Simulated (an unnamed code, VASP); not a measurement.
# HgBr (Kuzminite) in two plane-wave programs, part 2 of 2

One calculation is typed for both programs; each brings its own data sets and cutoff. How far apart do they land? The cell is taken from a series of VASP runs on this material, whose earlier steps may have relaxed, scaled or displaced it; both programs get it as it stands.

VASP 6.6.1 and the unnamed code.

So far: Starting point; the unnamed code: zone-centre phonons, PBEsol with D3(BJ).

## (3) VASP: zone-centre phonons, PBEsol with D3(BJ)

Level of this step: PBEsol with D3(BJ); plane waves and PAW (Hg, Br) (VASP).

The same cell, functional, mesh and smearing now go to VASP, with its own data sets and cutoff.

Lines of VASP's logs that name or quote its potential files are left out.

Input file INCAR:

```
SYSTEM = HgBr
PREC = Accurate
ENCUT = 450
EDIFF = 1E-08
NELM = 100
ISMEAR = 0
SIGMA = 0.03
LREAL = .FALSE.
ALGO = Normal
GGA = PS
IVDW = 12
NBANDS = 25
LORBIT = 11
LWAVE = .FALSE.
LCHARG = .FALSE.
KPAR = 4
IBRION = 6
NFREE = 2
POTIM = 0.015
NSW = 1
ISIF = 2
```

Input file POSCAR:

```
HgBr
1.0
   -2.2270254781      2.2270254781      5.5911919538
    2.2270254781     -2.2270254781      5.5911919538
    2.2270254781      2.2270254781     -5.5911919538
Hg Br
2 2
Direct
    0.8844463056      0.8844463056      0.0000000000
    0.1155536944      0.1155536944      0.0000000000
    0.6526672306      0.6526672306      0.0000000000
    0.3473327694      0.3473327694      0.0000000000
```

Input file KPOINTS:

```
Automatic mesh
0
Gamma
6 6 6
0 0 0
```

PAW data sets: Hg and Br (PBE family, release 64).

On the command line:

```bash
$ mpirun -np 4 vasp_std
```

Numbers of over 12 decimals in the logs are rounded to 6 here.

Log:

```text
[banner, memory and clock lines left out]
running    4 mpi-ranks, on    1 nodes
 distrk:  each k-point on    1 cores,    4 groups
 distr:  one band on    1 cores,    1 groups

 POSCAR found type information on POSCAR HgBr
 POSCAR found :  2 types and       4 ions
|                                                                             |
|               ----> ADVICE to this user running VASP <----                  |
|                                                                             |
|     You enforced a specific xc type in the INCAR file but a different       |
|     [... a line on the potential file left out ...]
|     I HOPE YOU KNOW WHAT YOU ARE DOING!                                     |
|                                                                             |

 LDA part: xc-table for (Slater+PW92), standard interpolation
 POSCAR, INCAR and KPOINTS ok, starting setup
 FFT: planning ... GRIDC
 FFT: planning ... GRID_SOFT
 FFT: planning ... GRID
 WAVECAR not read
 entering main loop
       N       E                     dE             d eps       ncg     rms          rms(c)
DAV:   1     0.255684047457E+03    0.25568E+03   -0.16644E+04  1500   0.123E+03
DAV:   2     0.855591036690E+01   -0.24713E+03   -0.24004E+03  1671   0.306E+02
DAV:   3    -0.677472075808E+01   -0.15331E+02   -0.15225E+02  1804   0.737E+01
DAV:   4    -0.691228323996E+01   -0.13756E+00   -0.13742E+00  1683   0.691E+00
DAV:   5    -0.691299112020E+01   -0.70788E-03   -0.70782E-03  1796   0.522E-01    0.980E+00
DAV:   6    -0.637318619796E+01    0.53980E+00   -0.10314E+00  1893   0.124E+01    0.714E+00
DAV:   7    -0.635164771513E+01    0.21538E-01   -0.48771E-01  1599   0.420E+00    0.300E+00
DAV:   8    -0.634761205922E+01    0.40357E-02   -0.89881E-02  1589   0.310E+00    0.454E-01
DAV:   9    -0.634565019712E+01    0.19619E-02   -0.12327E-02  1611   0.132E+00    0.144E-01
DAV:  10    -0.634565064712E+01   -0.44999E-06   -0.91803E-04  1703   0.236E-01    0.552E-02
DAV:  11    -0.634565327317E+01   -0.26261E-05   -0.21418E-04  1663   0.131E-01    0.382E-02
DAV:  12    -0.634565113130E+01    0.21419E-05   -0.35911E-05  1617   0.398E-02    0.124E-02
DAV:  13    -0.634565067603E+01    0.45527E-06   -0.31697E-06  1662   0.125E-02    0.386E-03
DAV:  14    -0.634565053884E+01    0.13719E-06   -0.73688E-07  1862   0.786E-03    0.892E-04
DAV:  15    -0.634565053155E+01    0.72901E-08   -0.11466E-07  1612   0.304E-03    0.974E-04
DAV:  16    -0.634565053170E+01   -0.15416E-09   -0.41568E-09   807   0.364E-04
   1 F= -.74945329E+01 E0= -.74945329E+01  d E =-.675286E-16
[... from here on, the cycles between the ionic steps are left out ...]
   2 F= -.74944496E+01 E0= -.74944496E+01  d E =-.975979E-16
   3 F= -.74944496E+01 E0= -.74944496E+01  d E =-.952266E-16
   4 F= -.74928137E+01 E0= -.74928137E+01  d E =-.141316E-20
   5 F= -.74928160E+01 E0= -.74928160E+01  d E =-.720934E-12
   6 F= -.74943346E+01 E0= -.74943346E+01  d E =-.101496E-15
   7 F= -.74943346E+01 E0= -.74943346E+01  d E =-.989595E-16
   8 F= -.74938795E+01 E0= -.74938795E+01  d E =-.107748E-18
 Finite differences progress:
  Degree of freedom:   4/  4
  Displacement:        1/  2
  Total:               7/  8
 bond charge predicted
       N       E                     dE             d eps       ncg     rms          rms(c)
DAV:   1    -0.634218854104E+01    0.28025E-02   -0.12443E+00  1500   0.464E+00    0.451E-01
DAV:   2    -0.634509253209E+01   -0.29040E-02   -0.31350E-02  1614   0.906E-01    0.163E-01
DAV:   3    -0.634501306633E+01    0.79466E-04   -0.26040E-04  1728   0.116E-01    0.989E-02
DAV:   4    -0.634498739913E+01    0.25667E-04   -0.14316E-04  1542   0.580E-02    0.249E-02
DAV:   5    -0.634498800726E+01   -0.60812E-06   -0.18613E-05  1579   0.210E-02    0.120E-02
DAV:   6    -0.634498751806E+01    0.48920E-06   -0.62472E-07  1773   0.485E-03    0.586E-03
DAV:   7    -0.634498734425E+01    0.17381E-06   -0.76113E-07  1539   0.401E-03    0.198E-03
DAV:   8    -0.634498734697E+01   -0.27139E-08   -0.93613E-08  1534   0.140E-03
   9 F= -.74938622E+01 E0= -.74938622E+01  d E =-.278374E-13
 Finite differences progress:
  Degree of freedom:   4/  4
  Displacement:        2/  2
  Total:               8/  8
```

OUTCAR, selected parts (step 3):

```text
ion  position               nearest neighbor table
   1  0.884  0.884  0.000-   2 2.58   3 2.59   4 3.18   4 3.18   4 3.18   4 3.18
   2  0.116  0.116  0.000-   1 2.58   4 2.59   3 3.18   3 3.18   3 3.18   3 3.18
   3  0.653  0.653  0.000-   1 2.59   2 3.18   2 3.18   2 3.18   2 3.18
   4  0.347  0.347  0.000-   2 2.59   1 3.18   1 3.18   1 3.18   1 3.18

  LATTYP: Found a body centered tetragonal cell.
 ALAT       =     4.4540509562
 C/A-ratio  =     2.5106097837

 Subroutine GETGRP returns: Found 16 space group operations
 (whereof 16 operations were pure point group operations)

The static configuration has the point symmetry D_4h.

 Found     30 irreducible k-points:

   k-points           NKPTS =     30   k-points in BZ     NKDIM =     30   number of bands    NBANDS=     25

   dimension x,y,z NGX =    48 NGY =   48 NGZ =   48
   dimension x,y,z NGXF=    96 NGYF=   96 NGZF=   96

   ENCUT  =  450.0 eV  33.07 Ry    5.75 a.u.  11.10 11.10 11.10*2*pi/ulx,y,z

   NELECT =      38.0000    total number of electrons

 k-points in reciprocal lattice and weights: Automatic mesh
   0.00000000  0.00000000  0.00000000       0.005
   0.16666667  0.00000000 -0.00000000       0.037
   0.33333333  0.00000000 -0.00000000       0.037
   0.50000000  0.00000000 -0.00000000       0.019
   0.16666667  0.16666667 -0.00000000       0.037
   0.33333333  0.16666667 -0.00000000       0.074
   0.50000000  0.16666667 -0.00000000       0.074
  -0.33333333  0.16666667  0.00000000       0.074
  -0.16666667  0.16666667  0.00000000       0.019
[...]
-0.33333333 -0.33333333  0.33333333       0.009
   0.50000000  0.50000000  0.50000000       0.005

 Edisp (eV)   -1.14889

 average (electrostatic) potential at core
       1 -41.0495       2 -41.0585       3 -64.1321       4 -64.1510

 E-fermi :   1.1373

 k-point     1 :       0.0000    0.0000    0.0000
  band No.  band energies     occupation
    ...
     15      -2.2096      2.00000
     16      -1.1849      2.00000
     17      -1.1849      2.00000
     18      -0.7684      2.00000
     19      -0.7684      2.00000
     20       3.5475      0.00000
     21       6.9728      0.00000
     22       6.9728      0.00000
     23       7.5236      0.00000
     24       7.6201      0.00000
    ...

 k-point     2 :       0.1667    0.0000   -0.0000
  band No.  band energies     occupation
    ...
     15      -1.9378      2.00000
     16      -1.0530      2.00000
     17      -0.7814      2.00000
     18      -0.5908      2.00000
     19      -0.0410      2.00000
     20       3.4642      0.00000
     21       5.5596      0.00000
     22       6.5561      0.00000
     23       7.5893      0.00000
     24       8.1349      0.00000
    ...

 k-point     3 :       0.3333    0.0000   -0.0000
  band No.  band energies     occupation
    ...
     15      -1.2205      2.00000
     16      -0.7068      2.00000
     17      -0.3305      2.00000
     18      -0.3145      2.00000
     19       0.8153      2.00000
     20       3.4520      0.00000
     21       4.3809      0.00000
     22       6.0066      0.00000
     23       6.6876      0.00000
     24       8.1231      0.00000
    ...

 Edisp (eV)   -1.14887

  Total      -0.01981    -0.01981    -0.16683     0.00000    -0.00000     0.00000
  in kB      -0.28620    -0.28620    -2.40978     0.00000    -0.00000     0.00000
  external pressure =       -0.99 kB  Pullay stress =        0.00 kB

  energy-cutoff  :      450.00
  volume of cell :      110.92
      direct lattice vectors                 reciprocal lattice vectors
    -2.227025478  2.227025478  5.591191954     0.000000000  0.224514719  0.089426370
     2.227025478 -2.227025478  5.591191954     0.224514719  0.000000000  0.089426370
     2.227025478  2.227025478 -5.591191954     0.224514719  0.224514719  0.000000000

 POSITION                                       TOTAL-FORCE (eV/Angst)
 -----------------------------------------------------------------------------------
      0.00000      0.00000      9.89022        -0.000000     -0.000000     -0.075139
      0.00000      0.00000      1.29217        -0.000000     -0.000000      0.008151
      0.00000      0.00000      7.28338         0.000000      0.000000      0.086788
      0.00000      0.00000      3.88401        -0.000000     -0.000000     -0.019800
 -----------------------------------------------------------------------------------
    total drift:                                0.000000      0.000000     -0.000055

  FREE ENERGIE OF THE ION-ELECTRON SYSTEM (eV)
  ---------------------------------------------------
  free  energy   TOTEN  =        -7.4938622435 eV

  energy  without entropy=       -7.4938622435  energy(sigma->0) =       -7.49386224

 Eigenvectors and eigenvalues of the dynamical matrix
 ----------------------------------------------------

   1 f  =    6.234380 THz    39.171768 2PiTHz  207.956547 cm-1    25.783314 meV
             X         Y         Z           dx          dy          dz
      0.000000  0.000000  9.890218    -0.000000    0.000000    0.591734
      0.000000  0.000000  1.292166    -0.000000    0.000000   -0.591734
      0.000000  0.000000  7.298376    -0.000000    0.000000   -0.387106
      0.000000  0.000000  3.884008     0.000000   -0.000000    0.387106

   2 f  =    4.466711 THz    28.065176 2PiTHz  148.993456 cm-1    18.472826 meV
             X         Y         Z           dx          dy          dz
      0.000000  0.000000  9.890218    -0.000000   -0.000000    0.377391
      0.000000  0.000000  1.292166    -0.000000   -0.000000    0.377391
      0.000000  0.000000  7.298376    -0.000000   -0.000000   -0.597977
      0.000000  0.000000  3.884008     0.000000    0.000000   -0.597977

   3 f  =    3.799275 THz    23.871547 2PiTHz  126.730164 cm-1    15.712531 meV
             X         Y         Z           dx          dy          dz
      0.000000  0.000000  9.890218    -0.000000   -0.000000   -0.387106
      0.000000  0.000000  1.292166    -0.000000   -0.000000    0.387106
      0.000000  0.000000  7.298376    -0.000000   -0.000000   -0.591734
      0.000000  0.000000  3.884008     0.000000    0.000000    0.591734

   4 f  =    2.935085 THz    18.441685 2PiTHz   97.903909 cm-1    12.138532 meV
             X         Y         Z           dx          dy          dz
      0.000000  0.000000  9.890218    -0.000438    0.002657   -0.000000
      0.000000  0.000000  1.292166     0.000438   -0.002657   -0.000000
      0.000000  0.000000  7.298376    -0.115019    0.697684   -0.000000
      0.000000  0.000000  3.884008     0.115019   -0.697684   -0.000000

   5 f  =    2.935085 THz    18.441685 2PiTHz   97.903909 cm-1    12.138532 meV
             X         Y         Z           dx          dy          dz
      0.000000  0.000000  9.890218    -0.002657   -0.000438   -0.000000
      0.000000  0.000000  1.292166     0.002657    0.000438    0.000000
      0.000000  0.000000  7.298376    -0.697684   -0.115019    0.000000
      0.000000  0.000000  3.884008     0.697684    0.115019    0.000000

   6 f  =    1.748405 THz    10.985550 2PiTHz   58.320501 cm-1     7.230817 meV
             X         Y         Z           dx          dy          dz
      0.000000  0.000000  9.890218     0.378720   -0.004321    0.000000
      0.000000  0.000000  1.292166     0.378720   -0.004321    0.000000
      0.000000  0.000000  7.298376    -0.597082    0.006813   -0.000000
      0.000000  0.000000  3.884008    -0.597082    0.006813    0.000000

   7 f  =    1.748405 THz    10.985550 2PiTHz   58.320501 cm-1     7.230817 meV
             X         Y         Z           dx          dy          dz
      0.000000  0.000000  9.890218    -0.004321   -0.378720    0.000000
      0.000000  0.000000  1.292166    -0.004321   -0.378720    0.000000
      0.000000  0.000000  7.298376     0.006813    0.597082    0.000000
      0.000000  0.000000  3.884008     0.006813    0.597082    0.000000

   8 f  =    0.968008 THz     6.082172 2PiTHz   32.289261 cm-1     4.003356 meV
             X         Y         Z           dx          dy          dz
      0.000000  0.000000  9.890218    -0.035790    0.706195    0.000000
      0.000000  0.000000  1.292166     0.035790   -0.706195    0.000000
      0.000000  0.000000  7.298376     0.000136   -0.002689    0.000000
      0.000000  0.000000  3.884008    -0.000136    0.002689    0.000000

   9 f  =    0.968008 THz     6.082172 2PiTHz   32.289261 cm-1     4.003356 meV
             X         Y         Z           dx          dy          dz
      0.000000  0.000000  9.890218     0.706195    0.035790    0.000000
      0.000000  0.000000  1.292166    -0.706195   -0.035790   -0.000000
      0.000000  0.000000  7.298376    -0.002689   -0.000136    0.000000
      0.000000  0.000000  3.884008     0.002689    0.000136   -0.000000

  10 f/i=    0.000103 THz     0.000645 2PiTHz    0.003423 cm-1     0.000424 meV
             X         Y         Z           dx          dy          dz
      0.000000  0.000000  9.890218    -0.000000   -0.000000   -0.597977
      0.000000  0.000000  1.292166    -0.000000   -0.000000   -0.597977
      0.000000  0.000000  7.298376    -0.000000   -0.000000   -0.377391
      0.000000  0.000000  3.884008    -0.000000   -0.000000   -0.377391

  11 f/i=    0.003919 THz     0.024623 2PiTHz    0.130722 cm-1     0.016207 meV
             X         Y         Z           dx          dy          dz
      0.000000  0.000000  9.890218    -0.551265    0.229478   -0.000000
      0.000000  0.000000  1.292166    -0.551265    0.229478   -0.000000
      0.000000  0.000000  7.298376    -0.349659    0.145554   -0.000000
      0.000000  0.000000  3.884008    -0.349659    0.145554   -0.000000

  12 f/i=    0.003919 THz     0.024623 2PiTHz    0.130722 cm-1     0.016207 meV
             X         Y         Z           dx          dy          dz
      0.000000  0.000000  9.890218    -0.229478   -0.551265    0.000000
      0.000000  0.000000  1.292166    -0.229478   -0.551265    0.000000
      0.000000  0.000000  7.298376    -0.145554   -0.349659    0.000000
      0.000000  0.000000  3.884008    -0.145554   -0.349659    0.000000

 ELASTIC MODULI CONTR FROM IONIC RELAXATION (kBar)
 Direction    XX          YY          ZZ          XY          YZ          ZX
 --------------------------------------------------------------------------------
 XX         -14.3406    -14.3406    -47.5696      0.0000      0.0000      0.0000
 YY         -14.3406    -14.3406    -47.5696      0.0000      0.0000      0.0000
 ZZ         -47.5696    -47.5696  -1011.6042      0.0000      0.0000     -0.0000
 XY           0.0000      0.0000      0.0000      0.0000      0.0000      0.0000
 YZ           0.0000      0.0000      0.0000      0.0000     -5.4136      0.0000
 ZX           0.0000      0.0000     -0.0000      0.0000      0.0000     -5.4136
 --------------------------------------------------------------------------------

 total charge
# of ion       s       p       d       tot
------------------------------------------
    1        0.800   0.269   9.374  10.442
    2        0.800   0.269   9.374  10.442
    3        1.615   3.177   0.020   4.812
    4        1.615   3.177   0.020   4.812
--------------------------------------------------
tot          4.830   6.890  18.789  30.508

[... 3 further parts left out ...]
```

CONTCAR:

```
HgBr
   1.00000000000000
    -2.2270254780999998    2.2270254780999998    5.5911919538000001
     2.2270254780999998   -2.2270254780999998    5.5911919538000001
     2.2270254780999998    2.2270254780999998   -5.5911919538000001
  Hg              Br
     2     2
Direct
     0.8844463056000009    0.8844463056000009    0.0000000000000000
     0.1155536943999991    0.1155536943999991    0.0000000000000000
     0.6513258350510795    0.6513258350510795    0.0000000000000000
     0.3473327693999977    0.3473327693999977    0.0000000000000000
```

## (4) Comparison

Known differences besides the potentials themselves: the data sets hold 54 valence electrons in the unnamed code (default PAW (the set named soft_2) files) and 38 in VASP; the cutoff is 420 eV in the unnamed code and 450 eV in VASP; the unnamed code makes its cores anew for this functional, VASP keeps those of its PBE data sets; VASP leaves aspherical gradient terms in its spheres out (LASPH is not set), the unnamed code keeps them; the unnamed code takes the dispersion share of the force constants at frozen C6 weights, VASP differentiates the full forces; VASP uses finite displacements, the unnamed code perturbation theory. Total energies have different zeros and are not compared.

Both answers:

```tsv
quantity	unnamed code	VASP	difference
optical mode 1 to 2 (cm⁻¹)	34.2	32.3	+1.9
optical mode 3 to 4 (cm⁻¹)	58.1	58.3	-0.36 %
optical mode 5 to 6 (cm⁻¹)	97.6	97.9	-0.30 %
optical mode 7 (cm⁻¹)	124.1	126.7	-2.08 %
optical mode 8 (cm⁻¹)	145.3	149.0	-2.45 %
optical mode 9 (cm⁻¹)	202.7	208.0	-2.51 %
```

Modes are paired by rising frequency and degeneracy, not by their patterns, so a pair may still set unlike modes beside each other.

## (5) Outcome

| Property | Result |
| --- | --- |
| r.m.s. difference of the optical zone-centre modes, each program's sorted by frequency (zone-centre phonons, PBEsol with D3(BJ)) | 2.5 cm⁻¹ |
| difference in optical mode 9 (zone-centre phonons, PBEsol with D3(BJ)) | -2.5 % |

In words: The r.m.s. difference of the optical zone-centre modes, each program's sorted by frequency is 2.5 cm⁻¹ (zone-centre phonons, PBEsol with D3(BJ)). Among the rows given in per cent, the largest difference of the zone-centre phonons, PBEsol with D3(BJ) pair is in optical mode 9, -2.5 %. Such differences can come from data sets, numerical settings and the points named under the comparisons, not from the functional's error against experiment.

[Lines on the potential files, build, host, timing and source positions are cut from VASP's logs without a mark.]

[Logs are printed without paths, hosts, clocks, repeated set-up lines and the standing remarks that a program may print on its own settings, such as how far it seeks lower states.]

[Hosts, paths, dates, database ids (printed as entryN), source tags and the programs' standing remarks are cut or masked in the printed files.]
